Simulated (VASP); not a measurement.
# Ti3Sn (P6_3/mmc) in VASP: a series of runs

Ti3Sn is run at these levels: r2SCAN; tasks: single point.

Everything below comes from runs of VASP 6.6.1. Logs are shortened: lines on timing, memory, paths and dates and some standing lists are left out, and cuts for length are marked.

## (1) The cell of the first run

The structure is hexagonal, space group P6_3/mmc (No. 194). Conventional cell: a = 5.912 Å, b = 5.912 Å, c = 4.756 Å, α = 90.00°, β = 90.00°, γ = 120.00°. Within 3.8 Å of Ti (site symmetry mm2) lie 8 Ti at 2.91 to 3.00 Å and 4 Sn at 2.94 to 2.96 Å. Sn (site symmetry -6m2) has 12 Ti at 2.94 to 2.96 Å within 3.9 Å.

## (2) Single point, r2SCAN

POSCAR

```
Ti3Sn
1.0
    5.9121820000      0.0000000000      0.0000000000
   -2.9560910000      5.1201000000      0.0000000000
    0.0000000000      0.0000000000      4.7562220000
Ti Sn
6 2
Direct
    0.1642510000      0.3285020000      0.7500000000
    0.6714980000      0.8357490000      0.7500000000
    0.1642510000      0.8357490000      0.7500000000
    0.8357490000      0.6714980000      0.2500000000
    0.3285020000      0.1642510000      0.2500000000
    0.8357490000      0.1642510000      0.2500000000
    0.6666666667      0.3333333333      0.7500000000
    0.3333333333      0.6666666667      0.2500000000
```

INCAR.step1

```
SYSTEM = Ti3Sn
PREC = Accurate
ENCUT = 520
ISMEAR = -1
SIGMA = 0.1
LREAL = .False.
LASPH = .True.
NELM = 100
NBANDS = 60
GGA = PE
ALGO = Normal
EDIFF = 1E-4
LWAVE = .True.
LCHARG = .False.
```

INCAR.step2

```
SYSTEM = Ti3Sn
PREC = Accurate
ENCUT = 520
EDIFF = 1E-6
ISMEAR = -1
SIGMA = 0.1
LREAL = .False.
LASPH = .True.
NELM = 100
ALGO = Normal
ISIF = 2
LWAVE = .False.
LCHARG = .True.
METAGGA = R2SCAN
LMIXTAU = .True.
LELF = .True.
LVHAR = .True.
NBANDS = 60
ISTART = 1
```

KPOINTS

```
regular mesh
0
Gamma
  5 5 6
  0 0 0
```

Potentials or basis: VASP PAW PBE potentials, release 64 (Ti_sv, Sn_d).

On the command line:

```
> cat potpaw_PBE.64/Ti_sv/POTCAR potpaw_PBE.64/Sn_d/POTCAR > POTCAR
> cp INCAR.step1 INCAR
> mpirun -np 1 vasp_std > vasp.out
> cp INCAR.step2 INCAR
> mpirun -np 1 vasp_std > vasp.out
```

OUTCAR:

```text
SYSTEM = Ti3Sn
   PREC = Accurate
   ENCUT = 520
   EDIFF = 1E-6
   ISMEAR = -1
   LREAL = .False.
   LASPH = .True.
   NELM = 100
   ISIF = 2
   METAGGA = R2SCAN
   ISTART = 1

 ion  position               nearest neighbor table
   1  0.164  0.329  0.750-   5 2.91   6 2.91   5 2.91   6 2.91   2 2.91   3 2.91   8 2.94   8 2.94
                             7 2.96   7 2.96
   2  0.671  0.836  0.750-   4 2.91   4 2.91   6 2.91   6 2.91   3 2.91   1 2.91   8 2.94   8 2.94
                             7 2.96   7 2.96
   3  0.164  0.836  0.750-   4 2.91   4 2.91   5 2.91   5 2.91   2 2.91   1 2.91   8 2.94   8 2.94
                             7 2.96   7 2.96
   4  0.836  0.671  0.250-   2 2.91   3 2.91   2 2.91   3 2.91   5 2.91   6 2.91   7 2.94   7 2.94
                             8 2.96   8 2.96
   5  0.329  0.164  0.250-   1 2.91   1 2.91   3 2.91   3 2.91   6 2.91   4 2.91   7 2.94   7 2.94
                             8 2.96   8 2.96
   6  0.836  0.164  0.250-   1 2.91   1 2.91   2 2.91   2 2.91   5 2.91   4 2.91   7 2.94   7 2.94
                             8 2.96   8 2.96
   7  0.667  0.333  0.750-   6 2.94   6 2.94   5 2.94   5 2.94   4 2.94   4 2.94   1 2.96   1 2.96
                             2 2.96   3 2.96   3 2.96   2 2.96
   8  0.333  0.667  0.250-   3 2.94   3 2.94   2 2.94   2 2.94   1 2.94   1 2.94   4 2.96   4 2.96
                             5 2.96   6 2.96   6 2.96   5 2.96

  LATTYP: Found a hexagonal cell.
 ALAT       =     5.9121820000
 C/A-ratio  =     0.8044782789

  Lattice vectors:

 A1 = (   5.9121820000,   0.0000000000,   0.0000000000)
 A2 = (  -2.9560910000,   5.1201000000,   0.0000000000)
 A3 = (   0.0000000000,   0.0000000000,   4.7562220000)

Analysis of symmetry for initial positions (statically):
=====================================================================
 Subroutine PRICEL returns:
 Original cell was already a primitive cell.

 Routine SETGRP: Setting up the symmetry group for a
 hexagonal supercell.

 Subroutine GETGRP returns: Found 24 space group operations
 (whereof 12 operations were pure point group operations)
 out of a pool of 24 trial point group operations.

The static configuration has the point symmetry D_3d.
 The point group associated with its full space group is D_6h.

Analysis of symmetry for dynamics (positions and initial velocities):
=====================================================================
 Subroutine PRICEL returns:
 Original cell was already a primitive cell.

 Routine SETGRP: Setting up the symmetry group for a
 hexagonal supercell.

 Subroutine GETGRP returns: Found 24 space group operations
 (whereof 12 operations were pure point group operations)
 out of a pool of 24 trial point group operations.

The dynamic configuration has the point symmetry D_3d.
 The point group associated with its full space group is D_6h.

 Subroutine INISYM returns: Found 24 space group operations
 (whereof 12 operations are pure point group operations),
 and found     1 'primitive' translations

----------------------------------------------------------------------------------------

                                     Primitive cell

  volume of cell :     143.9754

  direct lattice vectors                    reciprocal lattice vectors
     5.912182000  0.000000000  0.000000000     0.169142290  0.097654343  0.000000000
    -2.956091000  5.120100000  0.000000000     0.000000000  0.195308685  0.000000000
     0.000000000  0.000000000  4.756222000     0.000000000  0.000000000  0.210250909

  length of vectors
     5.912182000  5.912182170  4.756222000     0.195308691  0.195308685  0.210250909

  position of ions in fractional coordinates (direct lattice)
     0.164251000  0.328502000  0.750000000
     0.671498000  0.835749000  0.750000000
     0.164251000  0.835749000  0.750000000
     0.835749000  0.671498000  0.250000000
     0.328502000  0.164251000  0.250000000
     0.835749000  0.164251000  0.250000000
     0.666666667  0.333333333  0.750000000
     0.333333333  0.666666667  0.250000000

  ion indices of the primitive-cell ions
   primitive index   ion index
                 1           1
                 2           2
                 3           3
                 4           4
                 5           5
                 6           6
                 7           7
                 8           8

----------------------------------------------------------------------------------------

 KPOINTS: regular mesh

Automatic generation of k-mesh.
 Grid dimensions read from file:
 generate k-points for:    5    5    6

 Generating k-lattice:

  Cartesian coordinates                     Fractional coordinates (reciprocal lattice)
     0.033828458  0.019530869  0.000000000     0.200000000 -0.000000000  0.000000000
     0.000000000  0.039061737  0.000000000     0.000000000  0.200000000  0.000000000
     0.000000000  0.000000000  0.035041818     0.000000000  0.000000000  0.166666667

  Length of vectors
     0.039061738  0.039061737  0.035041818

  Shift w.r.t. Gamma in fractional coordinates (k-lattice)
     0.000000000  0.000000000  0.000000000

 Subroutine IBZKPT returns following result:
 ===========================================

 Found     20 irreducible k-points:

 Following reciprocal coordinates:
            Coordinates               Weight
  0.000000  0.000000  0.000000      1.000000
  0.200000  0.000000  0.000000      6.000000
  0.400000  0.000000  0.000000      6.000000
  0.200000  0.200000  0.000000      6.000000
  0.400000  0.200000  0.000000      6.000000
  0.000000  0.000000  0.166667      2.000000
[... 12 lines left out ...]
  0.200000  0.200000  0.500000      6.000000
  0.400000  0.200000  0.500000      6.000000
   k-points           NKPTS =     20   k-points in BZ     NKDIM =     20   number of bands    NBANDS=     60
   number of dos      NEDOS =    301   number of ions     NIONS =      8
   total plane-waves  NPLWV =  82944
   dimension x,y,z NGX =    48 NGY =   48 NGZ =   36
   dimension x,y,z NGXF=    96 NGYF=   96 NGZF=   72
   ions per type =               6   2
   NGX,Y,Z   is equivalent  to a cutoff of  13.50, 13.50, 12.58 a.u.
   NGXF,Y,Z  is equivalent  to a cutoff of  26.99, 26.99, 25.17 a.u.
 SYSTEM =  Ti3Sn
   PREC   = accura    normal or accurate (medium, high low for compatibility)
   ISTART =      1    job   : 0-new  1-cont  2-samecut
   ICHARG =      0    charge: 1-file 2-atom 10-const
   ISPIN  =      1    spin polarized calculation?
   LNONCOLLINEAR =      F non collinear calculations
   LSORBIT =      F    spin-orbit coupling
   LASPH  =      T    aspherical Exc in radial PAW
   ENCUT  =  520.0 eV  38.22 Ry    6.18 a.u.  10.99 10.99  8.84*2*pi/ulx,y,z
   NELM   =    100;   NELMIN=  2; NELMDL=  0     # of ELM steps
   EDIFF  = 0.1E-05   stopping-criterion for ELM
   LREAL  =      F    real-space projection
   EDIFFG = 0.1E-04   stopping-criterion for IOM
   NSW    =      0    number of steps for IOM
   IBRION =     -1    ionic relax: 0-MD 1-quasi-New 2-CG
   NFREE  =      0    steps in history (QN), initial steepest desc. (CG)
   ISIF   =      2    stress and relaxation
   ISYM   =      2    0-nonsym 1-usesym 2-fastsym
   POTIM  = 0.5000    time-step for ionic-motion
   TEBEG  =    0.0;   TEEND  =   0.0 temperature during run
   PSTRESS=    0.0 pullay stress
   NELECT =     100.0000    total number of electrons
   NUPDOWN=      -1.0000    fix difference up-down
   EMIN   =  10.00;   EMAX   =-10.00  energy-range for DOS
   EFERMI =   0.00;   METHOD = LEGACY
   ISMEAR =    -1;   SIGMA  =   0.10  broadening in eV -4-tet -1-fermi 0-gaus
   EFERMI_NEDOS =   21; number of points for ismear=-14 and -15
   IALGO  =     38    algorithm
   IMIX   =      4    mixing-type and parameters
     AMIX     =   0.40;   BMIX     =  1.00
     AMIX_MAG =   1.60;   BMIX_MAG =  1.00
  volume/ion in A,a.u.               =      18.00       121.45
  Fermi-wavevector in a.u.,A,eV,Ry     =   1.449813  2.739750 28.598879  2.101958
  Thomas-Fermi vector in A             =   2.567497
   LORBIT       =      0    0 simple, 1 ext, 2 COOP (PROOUT), +10 PAW based schemes
   METAGGA = R2SCAN    functional components
   LHFCALC =     F    Hartree Fock is set to
   AEXX    =    0.0000 exact exchange contribution
   IVDW    =     0    specifies the selected vdW correction
   LEPSILON=     F    determine dielectric tensor
   LRPA    =     F    only Hartree local field effects (RPA)
 non-spin polarized calculation
  energy-cutoff  :      520.00
  volume of cell :      143.98
 maximum number of plane-waves:      3895
 NGX is ok and might be reduce to    48
   NGX = 21   NGY = 21   NGZ = 17

 number of electron      99.9999991 magnetization

 Free energy of the ion-electron system (eV)
  ---------------------------------------------------
  ext. energy  EPLUGINS =         0.00000000
  ---------------------------------------------------
  free energy    TOTEN  =      -129.94399785 eV

  energy without entropy =     -129.67700412  energy(sigma->0) =     -129.81050098

 E-fermi :   9.4247     XC(G=0): -12.5846

 val. band max:        9.4138282385   @ k =   0.2000   0.0000   0.3333
 cond. band min:       9.4379697355   @ k =   0.4000   0.2000   0.3333
 fundamental gap:      0.0241414970
 Fermi energy:         9.4247104747

 k-point     1 :       0.0000    0.0000    0.0000
  band No.  band energies     occupation
      1     -49.7944      2.00000
      2     -49.7189      2.00000
      3     -49.7189      2.00000
      4     -49.7095      2.00000
      5     -49.6779      2.00000
      6     -49.6778      2.00000
[... 52 lines left out ...]
     59      11.5272      0.00000
     60      11.5278      0.00000

 k-point     2 :       0.2000    0.0000    0.0000
  band No.  band energies     occupation
      1     -49.7891      2.00000
      2     -49.7247      2.00000
      3     -49.7190      2.00000
      4     -49.7068      2.00000
      5     -49.6802      2.00000
      6     -49.6778      2.00000
[... 1123 lines left out ...]
     59      11.3855      0.00000
     60      11.3973      0.00000

 k-point    20 :       0.4000    0.2000    0.5000
  band No.  band energies     occupation
      1     -49.7321      2.00000
      2     -49.7321      2.00000
      3     -49.7185      2.00000
      4     -49.7185      2.00000
      5     -49.6984      2.00000
      6     -49.6984      2.00000
[... 52 lines left out ...]
     59      11.1416      0.00000
     60      11.1416      0.00000

------------------------ aborting loop because EDIFF is reached ----------------------------------------

  FORCE on cell =-STRESS in cart. coord.  units (eV):
  Direction    XX          YY          ZZ          XY          YZ          ZX
  --------------------------------------------------------------------------------------
  -------------------------------------------------------------------------------------
  Total       -0.6727337     -0.6727338     -0.3331445      0.0000000      0.0000000      0.0000000
  in kB       -7.4862689     -7.4862694     -3.7072760      0.0000000      0.0000000      0.0000000
  external PRESSURE =      -6.2266047 kB  Pullay stress =       0.0000000 kB

 VOLUME and BASIS-vectors are now :
 -----------------------------------------------------------------------------
  energy-cutoff  :      520.00
  volume of cell :      143.98
      direct lattice vectors                 reciprocal lattice vectors
     5.912182000  0.000000000  0.000000000     0.169142290  0.097654343  0.000000000
    -2.956091000  5.120100000  0.000000000     0.000000000  0.195308685  0.000000000
     0.000000000  0.000000000  4.756222000     0.000000000  0.000000000  0.210250909

 POSITION                                       TOTAL-FORCE (eV/Angst)
 -----------------------------------------------------------------------------------
      0.00000      1.68196      3.56717         0.000000      0.021373     -0.000000
      1.49947      4.27912      3.56717        -0.018509     -0.010686     -0.000000
     -1.49947      4.27912      3.56717         0.018509     -0.010686     -0.000000
      2.95609      3.43814      1.18906        -0.000000     -0.021373      0.000000
      1.45662      0.84098      1.18906         0.018509      0.010686      0.000000
      4.45556      0.84098      1.18906        -0.018509      0.010686      0.000000
      2.95609      1.70670      3.56717         0.000000     -0.000000      0.000000
     -0.00000      3.41340      1.18906        -0.000000     -0.000000      0.000000
 -----------------------------------------------------------------------------------
    total drift:                               -0.000001      0.000000     -0.000000

  FREE ENERGIE OF THE ION-ELECTRON SYSTEM (eV)
  ---------------------------------------------------
  free  energy   TOTEN  =      -129.9439978463 eV

  energy  without entropy=     -129.6770041232  energy(sigma->0) =     -129.81050098
```

Wall time 17 min (1 thread of Oxide Virtual Turin-like, shared host); peak memory 0.35 GiB.

Results:

| Item | Value |
| --- | --- |
| Free energy | -129.9440 eV |
| Pressure | -0.6 GPa |
| Largest force | 0.021 eV/Å |
| Band gap on the k mesh | zero (bands 50 and 51 overlap by 0.42 eV) |

Forces in eV/Å, atoms in the order of the input:
```
Ti   0.000  0.021  0.000
Ti  -0.019 -0.011  0.000
Ti   0.019 -0.011  0.000
Ti   0.000 -0.021  0.000
Ti   0.019  0.011  0.000
Ti  -0.019  0.011  0.000
Sn   0.000  0.000  0.000
Sn   0.000  0.000  0.000
```

Levels at points of the mesh, in eV from the Fermi level:
```
           k point  band 48  band 49  band 50  band 51  band 52  band 53
(0.00, 0.00, 0.00)    -0.99    -0.99    -0.64     0.48     0.48     0.50
(0.00, 0.00, 0.50)    -1.19    -0.44    -0.44    -0.13    -0.13    -0.13
```

Caveat: the PAW data sets were made with another functional, which shifts forces and pressure a little; spin-orbit coupling is left out, which moves the levels of the heavy elements.

(Continued in part 2 of 2.)

The gap in the log of VASP goes by the Fermi energy; the results here count the filled bands.